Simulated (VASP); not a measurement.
# Nd2CoSi3 (P-6m2) in VASP: runs at scaled volumes

Single points of Nd2CoSi3 at other volumes, in PBE.

Everything below comes from runs of VASP 6.6.1. Logs are shortened: lines on timing, memory, paths and dates and some standing lists are left out, and cuts for length are marked.

## 1. The undisturbed crystal

The structure is hexagonal, space group P-6m2 (No. 187). The conventional cell has a = 4.033 Å, b = 4.033 Å, c = 8.528 Å, α = 90.00°, β = 90.00°, γ = 120.00°. Nd (site symmetry 3m) has 3 Co at 3.14 Å and 9 Si at 3.14 to 3.18 Å as nearest neighbours. Co (site symmetry -6m2) is surrounded by 3 Si at 2.33 Å. Si (site symmetry -6m2) has 3 Si at 2.33 Å as nearest neighbours. Si (site symmetry -6m2) is surrounded by 3 Co at 2.33 Å. Si (site symmetry -6m2) has 3 Si at 2.33 Å as nearest neighbours.

The cell comes from a database or a generator and needn't be the stable form of this composition.

## 2. Equation of state, PBE, collinear spin, ferromagnetic start, 18.82 Å³/atom (volume scaled by 0.94)

The input, INCAR:

```
PREC     = Accurate       # precision mode
ENCUT    = 520            # plane-wave cutoff, eV
EDIFF    = 1E-7           # SCF threshold, eV
ISMEAR   = -1             # smearing method
SIGMA    = 0.05           # smearing width, eV
LREAL    = False          # projectors in reciprocal space
LASPH    = True           # aspherical terms in the spheres
NELM     = 120            # most SCF steps
ALGO     = Normal         # electronic algorithm
ISIF     = 2              # what is computed and relaxed
LWAVE    = False          # write WAVECAR
LCHARG   = False          # write CHGCAR
ISPIN    = 2              # spin polarisation
MAGMOM   = 3 3 2 0 0 0    # initial moments
LORBIT   = 11             # projections on sites
LMAXMIX  = 6              # l up to which the mixer works
GGA      = PE             # functional
NBANDS   = 38             # bands
```

The input, KPOINTS:

```
regular mesh
0
Gamma
  8 8 3
```

The input, POSCAR:

```
Nd2CoSi3
1.0
    3.9504408716      0.0000000000      0.0000000000
   -1.9752204359      3.4211821510      0.0000000000
    0.0000000000      0.0000000000      8.3534499297
Nd Co Si
2 1 3
Direct
    0.3333333333      0.6666666667      0.7533150000
    0.3333333333      0.6666666667      0.2466850000
    0.6666666667      0.3333333333      0.0000000000
    0.0000000000      0.0000000000      0.5000000000
    0.0000000000      0.0000000000      0.0000000000
    0.6666666667      0.3333333333      0.5000000000
```

Potentials or basis: VASP PAW PBE potentials, release 64 (Nd, Co, Si).

The run is started by

```bash
> cat potpaw_PBE.64/Nd/POTCAR potpaw_PBE.64/Co/POTCAR potpaw_PBE.64/Si/POTCAR > POTCAR
> mpirun -np 1 vasp_std > vasp.out
```

OUTCAR:

```text
PREC = Accurate
   ENCUT = 520
   EDIFF = 1E-7
   ISMEAR = -1
   LREAL = False
   LASPH = True
   NELM = 120
   ISIF = 2
   ISPIN = 2
   LORBIT = 11
   GGA = PE

 Found     20 irreducible k-points:

 Following reciprocal coordinates:
            Coordinates               Weight
  0.000000  0.000000  0.000000      1.000000
  0.125000  0.000000  0.000000      6.000000
  0.250000  0.000000  0.000000      6.000000
  0.375000 -0.000000  0.000000      6.000000
  0.500000  0.000000  0.000000      3.000000
  0.125000  0.125000  0.000000      6.000000
   k-points           NKPTS =     20   k-points in BZ     NKDIM =     20   number of bands    NBANDS=     38
   number of dos      NEDOS =    301   number of ions     NIONS =      6
   total plane-waves  NPLWV =  57600
   dimension x,y,z NGX =    30 NGY =   30 NGZ =   64
   dimension x,y,z NGXF=    60 NGYF=   60 NGZF=  128
   ions per type =               2   1   3
   NGX,Y,Z   is equivalent  to a cutoff of  12.62, 12.62, 12.74 a.u.
   NGXF,Y,Z  is equivalent  to a cutoff of  25.25, 25.25, 25.47 a.u.
 SYSTEM =  unknown system
   PREC   = accura    normal or accurate (medium, high low for compatibility)
   ISTART =      0    job   : 0-new  1-cont  2-samecut
   ICHARG =      2    charge: 1-file 2-atom 10-const
   ISPIN  =      2    spin polarized calculation?
   LNONCOLLINEAR =      F non collinear calculations
   LSORBIT =      F    spin-orbit coupling
   LASPH  =      T    aspherical Exc in radial PAW
   ENCUT  =  520.0 eV  38.22 Ry    6.18 a.u.   7.35  7.35 15.53*2*pi/ulx,y,z
   NELM   =    120;   NELMIN=  2; NELMDL= -5     # of ELM steps
   EDIFF  = 0.1E-06   stopping-criterion for ELM
   LREAL  =      F    real-space projection
   EDIFFG = 0.1E-05   stopping-criterion for IOM
   NSW    =      0    number of steps for IOM
   IBRION =     -1    ionic relax: 0-MD 1-quasi-New 2-CG
   NFREE  =      0    steps in history (QN), initial steepest desc. (CG)
   ISIF   =      2    stress and relaxation
   ISYM   =      2    0-nonsym 1-usesym 2-fastsym
   POTIM  = 0.5000    time-step for ionic-motion
   TEBEG  =    0.0;   TEEND  =   0.0 temperature during run
   PSTRESS=    0.0 pullay stress
   NELECT =      49.0000    total number of electrons
   NUPDOWN=      -1.0000    fix difference up-down
   EMIN   =  10.00;   EMAX   =-10.00  energy-range for DOS
   EFERMI =   0.00;   METHOD = LEGACY
   ISMEAR =    -1;   SIGMA  =   0.05  broadening in eV -4-tet -1-fermi 0-gaus
   EFERMI_NEDOS =   21; number of points for ismear=-14 and -15
   IALGO  =     38    algorithm
   IMIX   =      4    mixing-type and parameters
     AMIX     =   0.40;   BMIX     =  1.00
     AMIX_MAG =   1.60;   BMIX_MAG =  1.00
  volume/ion in A,a.u.               =      18.82       126.98
  Fermi-wavevector in a.u.,A,eV,Ry     =   1.239494  2.342303 20.903237  1.536345
  Thomas-Fermi vector in A             =   2.373975
   LORBIT       =     11    0 simple, 1 ext, 2 COOP (PROOUT), +10 PAW based schemes
   GGA     = PE    functional components
   LHFCALC =     F    Hartree Fock is set to
   AEXX    =    0.0000 exact exchange contribution
   IVDW    =     0    specifies the selected vdW correction
   LEPSILON=     F    determine dielectric tensor
   LRPA    =     F    only Hartree local field effects (RPA)
 spin polarized calculation
  energy-cutoff  :      520.00
  volume of cell :      112.90
 maximum number of plane-waves:      3067
 NGX is ok and might be reduce to    30
   NGX = 15   NGY = 15   NGZ = 31

 number of electron      49.0000003 magnetization      10.0937878

 number of electron      48.9999997 magnetization       6.6578404

 Free energy of the ion-electron system (eV)
  ---------------------------------------------------
  ext. energy  EPLUGINS =         0.00000000
  ---------------------------------------------------
  free energy    TOTEN  =       -39.64519828 eV

  energy without entropy =      -39.50095688  energy(sigma->0) =      -39.57307758

 E-fermi :   7.3303     XC(G=0): -11.0570

 val. band max:        7.3238398940   @ k =   0.3750   0.2500   0.3333
 cond. band min:       7.3306108264   @ k =   0.3750   0.2500   0.0000
 fundamental gap:      0.0067709324
 Fermi energy:         7.3303049395

 spin component 1

 k-point     1 :       0.0000    0.0000    0.0000
  band No.  band energies     occupation
      1     -29.5865      1.00000
      2     -29.5747      1.00000
      3     -11.1801      1.00000
      4     -10.7898      1.00000
      5     -10.6000      1.00000
      6     -10.6000      1.00000
[... 28 lines left out ...]
     35       8.1790      0.00000
     36       8.2191      0.00000

 k-point     2 :       0.1250    0.0000    0.0000
  band No.  band energies     occupation
      1     -29.5809      1.00000
      2     -29.5694      1.00000
      3     -11.1494      1.00000
      4     -10.7765      1.00000
      5     -10.6893      1.00000
      6     -10.6514      1.00000
[... 28 lines left out ...]
     35       8.2265      0.00000
     36       8.3352      0.00000

 k-point     3 :       0.2500    0.0000    0.0000
  band No.  band energies     occupation
      1     -29.5674      1.00000
      2     -29.5565      1.00000
      3     -11.0751      1.00000
      4     -10.8930      1.00000
      5     -10.8334      1.00000
      6     -10.7424      1.00000
[... 28 lines left out ...]
     35       7.9735      0.00000
     36       8.0452      0.00000

 k-point     4 :       0.3750   -0.0000    0.0000
  band No.  band energies     occupation
      1     -29.5539      1.00000
      2     -29.5436      1.00000
      3     -11.0900      1.00000
      4     -11.0053      1.00000
      5     -10.9922      1.00000
      6     -10.7097      1.00000
[... 28 lines left out ...]
     35       7.8496      0.00003
     36       8.0347      0.00000

 k-point     5 :       0.5000    0.0000    0.0000
  band No.  band energies     occupation
      1     -29.5483      1.00000
      2     -29.5382      1.00000
      3     -11.1638      1.00000
      4     -11.0746      1.00000
      5     -10.9618      1.00000
      6     -10.7205      1.00000
[... 28 lines left out ...]
     35       7.8478      0.00003
     36       8.0358      0.00000

 k-point     6 :       0.1250    0.1250    0.0000
  band No.  band energies     occupation
      1     -29.5714      1.00000
      2     -29.5603      1.00000
      3     -11.0967      1.00000
      4     -10.8255      1.00000
      5     -10.7750      1.00000
      6     -10.7499      1.00000
[... 28 lines left out ...]
     35       8.0816      0.00000
     36       8.1672      0.00000

 [... further k-points ...]

 spin component 2

 k-point     1 :       0.0000    0.0000    0.0000
  band No.  band energies     occupation
      1     -28.1285      1.00000
      2     -28.1146      1.00000
      3     -10.2000      1.00000
      4      -9.7191      1.00000
      5      -9.5119      1.00000
      6      -9.5119      1.00000
[... 28 lines left out ...]
     35       9.7628      0.00000
     36       9.9381      0.00000

 k-point     2 :       0.1250    0.0000    0.0000
  band No.  band energies     occupation
      1     -28.1222      1.00000
      2     -28.1086      1.00000
      3     -10.1612      1.00000
      4      -9.7035      1.00000
      5      -9.6155      1.00000
      6      -9.5680      1.00000
[... 28 lines left out ...]
     35       9.7540      0.00000
     36       9.9376      0.00000

 k-point     3 :       0.2500    0.0000    0.0000
  band No.  band energies     occupation
      1     -28.1068      1.00000
      2     -28.0940      1.00000
      3     -10.0668      1.00000
      4      -9.8481      1.00000
      5      -9.7720      1.00000
      6      -9.6626      1.00000
[... 28 lines left out ...]
     35       9.8281      0.00000
     36       9.9455      0.00000

 k-point     4 :       0.3750   -0.0000    0.0000
  band No.  band energies     occupation
      1     -28.0913      1.00000
      2     -28.0793      1.00000
      3     -10.0739      1.00000
      4      -9.9630      1.00000
      5      -9.9572      1.00000
      6      -9.6269      1.00000
[... 28 lines left out ...]
     35       9.9110      0.00000
     36       9.9669      0.00000

 k-point     5 :       0.5000    0.0000    0.0000
  band No.  band energies     occupation
      1     -28.0848      1.00000
      2     -28.0732      1.00000
      3     -10.1552      1.00000
      4     -10.0395      1.00000
      5      -9.9188      1.00000
      6      -9.6462      1.00000
[... 28 lines left out ...]
     35       9.9060      0.00000
     36       9.9424      0.00000

 k-point     6 :       0.1250    0.1250    0.0000
  band No.  band energies     occupation
      1     -28.1113      1.00000
      2     -28.0983      1.00000
      3     -10.0943      1.00000
      4      -9.7716      1.00000
      5      -9.7069      1.00000
      6      -9.6716      1.00000
[... 28 lines left out ...]
     35       9.7384      0.00000
     36       9.9598      0.00000

 [... further k-points ...]

 [bands above 36 left out]

------------------------ aborting loop because EDIFF is reached ----------------------------------------

  FORCE on cell =-STRESS in cart. coord.  units (eV):
  Direction    XX          YY          ZZ          XY          YZ          ZX
  --------------------------------------------------------------------------------------
  -------------------------------------------------------------------------------------
  Total        3.3760512      3.3760512      2.3644424     -0.0000000     -0.0000000      0.0000000
  in kB       47.9106401     47.9106401     33.5545708     -0.0000000     -0.0000000      0.0000000
  external PRESSURE =      43.1252837 kB  Pullay stress =       0.0000000 kB

 VOLUME and BASIS-vectors are now :
 -----------------------------------------------------------------------------
  energy-cutoff  :      520.00
  volume of cell :      112.90
      direct lattice vectors                 reciprocal lattice vectors
     3.950440872  0.000000000  0.000000000     0.253136304  0.146148313  0.000000000
    -1.975220436  3.421182151  0.000000000     0.000000000  0.292296626  0.000000000
     0.000000000  0.000000000  8.353449930     0.000000000  0.000000000  0.119711019

 POSITION                                       TOTAL-FORCE (eV/Angst)
 -----------------------------------------------------------------------------------
     -0.00000      2.28079      6.29278         0.000000     -0.000000      0.204863
     -0.00000      2.28079      2.06067         0.000000      0.000000     -0.204863
      1.97522      1.14039      0.00000         0.000000     -0.000000      0.000000
      0.00000      0.00000      4.17672        -0.000000     -0.000000      0.000000
      0.00000      0.00000      0.00000         0.000000     -0.000000      0.000000
      1.97522      1.14039      4.17672        -0.000000     -0.000000      0.000000
 -----------------------------------------------------------------------------------
    total drift:                                0.000003     -0.000002     -0.000000

  FREE ENERGIE OF THE ION-ELECTRON SYSTEM (eV)
  ---------------------------------------------------
  free  energy   TOTEN  =       -39.6451982782 eV

  energy  without entropy=      -39.5009568778  energy(sigma->0) =      -39.57307758

 total charge

# of ion       s       p       d       f       tot
--------------------------------------------------
    1        1.987   5.405   0.570   3.179  11.142
    2        1.987   5.405   0.570   3.179  11.142
    3        0.516   0.430   7.433   0.000   8.379
    4        0.749   0.965   0.000   0.000   1.714
    5        0.783   0.924   0.000   0.000   1.707
    6        0.747   0.971   0.000   0.000   1.719
--------------------------------------------------
tot          6.769  14.101   8.574   6.359  35.802

 magnetization (x)

# of ion       s       p       d       f       tot
--------------------------------------------------
    1       -0.013  -0.110   0.058   3.050   2.985
    2       -0.013  -0.110   0.058   3.050   2.985
    3       -0.006   0.013  -0.106   0.000  -0.099
    4       -0.005  -0.003   0.000   0.000  -0.009
    5       -0.006  -0.001   0.000   0.000  -0.007
    6       -0.005  -0.010   0.000   0.000  -0.014
--------------------------------------------------
tot         -0.047  -0.222   0.010   6.099   5.841
```

Wall time 14 min (1 thread of AMD EPYC 7R13 (Zen 3), shared host); peak memory 0.33 GiB.

Results:

| Quantity | Value |
| --- | --- |
| Free energy | -39.6452 eV |
| Pressure | 4.3 GPa |
| Largest force | 0.205 eV/Å |
| Band gap on the k mesh | none (metal or under the smearing width) |
| Net moment | 6.66 μB per cell |
| Site moments | Nd +2.98; Co -0.10; Si -0.01 μB |
| Valence electrons inside the program's atomic spheres | Nd 11.14; Co 8.38; Si 1.71, 1.72 |

Caveat: the magnetic or orbital state may not be the lowest; spin-orbit coupling is left out, which moves the levels of the heavy elements; without U or exact exchange the f levels are misplaced, which can close gaps and shift moments and volumes.

## 3. Equation of state, PBE, collinear spin, ferromagnetic start, 19.22 Å³/atom (volume scaled by 0.96)

The input, INCAR:

```
PREC = Accurate
ENCUT = 520
EDIFF = 1E-7
ISMEAR = -1
SIGMA = 0.05
LREAL = False
LASPH = True
NELM = 120
ALGO = Normal
ISIF = 2
LWAVE = False
LCHARG = False
ISPIN = 2
MAGMOM = 3 3 2 0 0 0
LORBIT = 11
LMAXMIX = 6
GGA = PE
NBANDS = 38
```

KPOINTS is that of step 2.

POSCAR, as its differences from that of step 2:

```diff
@@ -2,5 +2,5 @@
 1.0
-    3.9504408716      0.0000000000      0.0000000000
-   -1.9752204359      3.4211821510      0.0000000000
-    0.0000000000      0.0000000000      8.3534499297
+    3.9782617944      0.0000000000      0.0000000000
+   -1.9891308972      3.4452757769      0.0000000000
+    0.0000000000      0.0000000000      8.4122789801
 Nd Co Si
```

Potentials or basis: VASP PAW PBE potentials, release 64 (Nd, Co, Si).

The run is started by

```bash
> cat potpaw_PBE.64/Nd/POTCAR potpaw_PBE.64/Co/POTCAR potpaw_PBE.64/Si/POTCAR > POTCAR
> mpirun -np 1 vasp_std > vasp.out
```

Run time: 13 min. Hardware: 1 thread of AMD EPYC 7R13 (Zen 3), shared host; peak memory 0.34 GiB.

The run converged. Its results:

```
Free energy                                           : -39.6951 eV
Pressure                                              : 2.2 GPa
Largest force                                         : 0.213 eV/Å
Band gap on the k mesh                                : none (metal or under the smearing width)
Net moment                                            : 6.66 μB per cell
Site moments                                          : Nd +3.00; Co -0.11; Si -0.01, -0.02 μB
Valence electrons inside the program's atomic spheres : Nd 11.13; Co 8.35; Si 1.70, 1.69, 1.71
```

Caveat: the magnetic or orbital state may not be the lowest; spin-orbit coupling is left out, which moves the levels of the heavy elements; without U or exact exchange the f levels are misplaced, which can close gaps and shift moments and volumes.

## 4. Equation of state, PBE, collinear spin, ferromagnetic start, 19.62 Å³/atom (volume scaled by 0.98)

The input, INCAR:

```
SYSTEM = Nd2CoSi3
PREC = Accurate ; ENCUT = 520
EDIFF = 1E-7 ; ISMEAR = -1
SIGMA = 0.05 ; LREAL = .False.
LASPH = .True. ; NELM = 120
ALGO = Normal ; ISIF = 2
LWAVE = .False. ; LCHARG = .False.
ISPIN = 2 ; MAGMOM = 3 3 2 0 0 0
LORBIT = 11 ; LMAXMIX = 6
GGA = PE ; NBANDS = 38
```

The input, KPOINTS:

```
regular mesh
0
Gamma
  8 8 3
  0 0 0
```

POSCAR, as its differences from that of step 3:

```diff
@@ -2,5 +2,5 @@
 1.0
-    3.9782617944      0.0000000000      0.0000000000
-   -1.9891308972      3.4452757769      0.0000000000
-    0.0000000000      0.0000000000      8.4122789801
+    4.0056989496      0.0000000000      0.0000000000
+   -2.0028494749      3.4690370503      0.0000000000
+    0.0000000000      0.0000000000      8.4702965306
 Nd Co Si
```

The run is started by

```bash
> cat potpaw_PBE.64/Nd/POTCAR potpaw_PBE.64/Co/POTCAR potpaw_PBE.64/Si/POTCAR > POTCAR
> mpirun -np 1 vasp_std > vasp.out
```

Run time: 18 min. Hardware: 1 thread of AMD EPYC 7R13 (Zen 3), shared host; peak memory 0.36 GiB.

Results (log left out):

```
Free energy                                           : -39.7150 eV
Pressure                                              : 0.3 GPa
Largest force                                         : 0.222 eV/Å
Band gap on the k mesh                                : none (metal or under the smearing width)
Net moment                                            : 6.67 μB per cell
Site moments                                          : Nd +3.01; Co -0.12; Si -0.01, -0.02 μB
Valence electrons inside the program's atomic spheres : Nd 11.13; Co 8.31; Si 1.69, 1.68
```

Caveat: the magnetic or orbital state may not be the lowest; spin-orbit coupling is left out, which moves the levels of the heavy elements; without U or exact exchange the f levels are misplaced, which can close gaps and shift moments and volumes.
